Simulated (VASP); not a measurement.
HfTeSe:

```
Hf Te Se
1.0
     3.88401    0.00000    0.00000
    -1.94201    3.36365    0.00000
     0.00000    0.00000    6.76958
Hf Te Se
1 1 1
Direct
  0.00000 0.00000 0.98177
  0.66667 0.33333 0.25072
  0.33333 0.66667 0.76752
```

The cell comes from a database or a generator and needn't be the stable form of this composition.

* Program: VASP 6.6.1
* Task: relaxation of cell and atoms
* Functional: LDA
* Potentials or basis: VASP PAW LDA potentials, release 64 (Hf_pv, Te, Se)
* Cutoff: 600 eV
* k mesh: 8 × 8 × 4
* Occupations: fermi-dirac, width 0.05 eV
* Spin: no spin polarisation

At the start: pressure -3.8 GPa; volume 29.48 Å³/atom.

Task: How do energy, volume and symmetry change on relaxing?

Result: Over 22 steps the energy falls by 41.5 meV/atom and the volume is 25.58 Å³/atom (-13.2 %); space group P3m1 (No. 156, to 0.05 Å).

The path:
```csv
step,energy change (eV),largest force (eV/Å),pressure (GPa),volume (Å³)
1,0.0000,0.2644,-3.81,88.44
2,-0.0063,1.0951,4.47,79.76
3,-0.0627,0.4833,0.04,83.82
4,-0.0796,0.3067,-0.06,83.06
5,-0.0834,0.2746,-0.11,82.53
6,-0.0899,0.1242,-0.28,82.08
7,-0.0935,0.2564,-0.51,81.44
8,-0.0978,0.2709,-0.27,80.80
9,-0.1070,0.3333,0.53,78.90
10,-0.1028,0.5670,2.53,75.15
11,-0.1090,0.4376,1.29,77.45
12,-0.1119,0.4004,1.19,77.26
13,-0.1185,0.2874,0.97,76.69
14,-0.1222,0.0654,0.60,75.55
15,-0.1226,0.1096,0.69,75.81
16,-0.1235,0.0952,0.40,76.16
17,-0.1241,0.0808,0.04,76.62
18,-0.1241,0.0786,0.00,76.69
19,-0.1242,0.0570,0.00,76.69
20,-0.1244,0.0111,0.01,76.72
21,-0.1244,0.0118,0.02,76.72
22,-0.1244,0.0090,0.02,76.73
```

Final structure:
```
Hf Te Se
1.0
     3.74372    0.00000    0.00000
    -1.87186    3.24216    0.00000
     0.00000    0.00000    6.32181
Hf Te Se
1 1 1
Direct
  0.00000 0.00000 0.98043
  0.66667 0.33333 0.27455
  0.33333 0.66667 0.74503
```

Cost: the LDA cell relaxation behind this (3 atoms in its input) took 11 min on one MPI rank of Intel Xeon Platinum 8259CL (Skylake/Cascade Lake). The command was `mpirun -np 1 vasp_std > vasp.out`. The host was shared with other jobs.
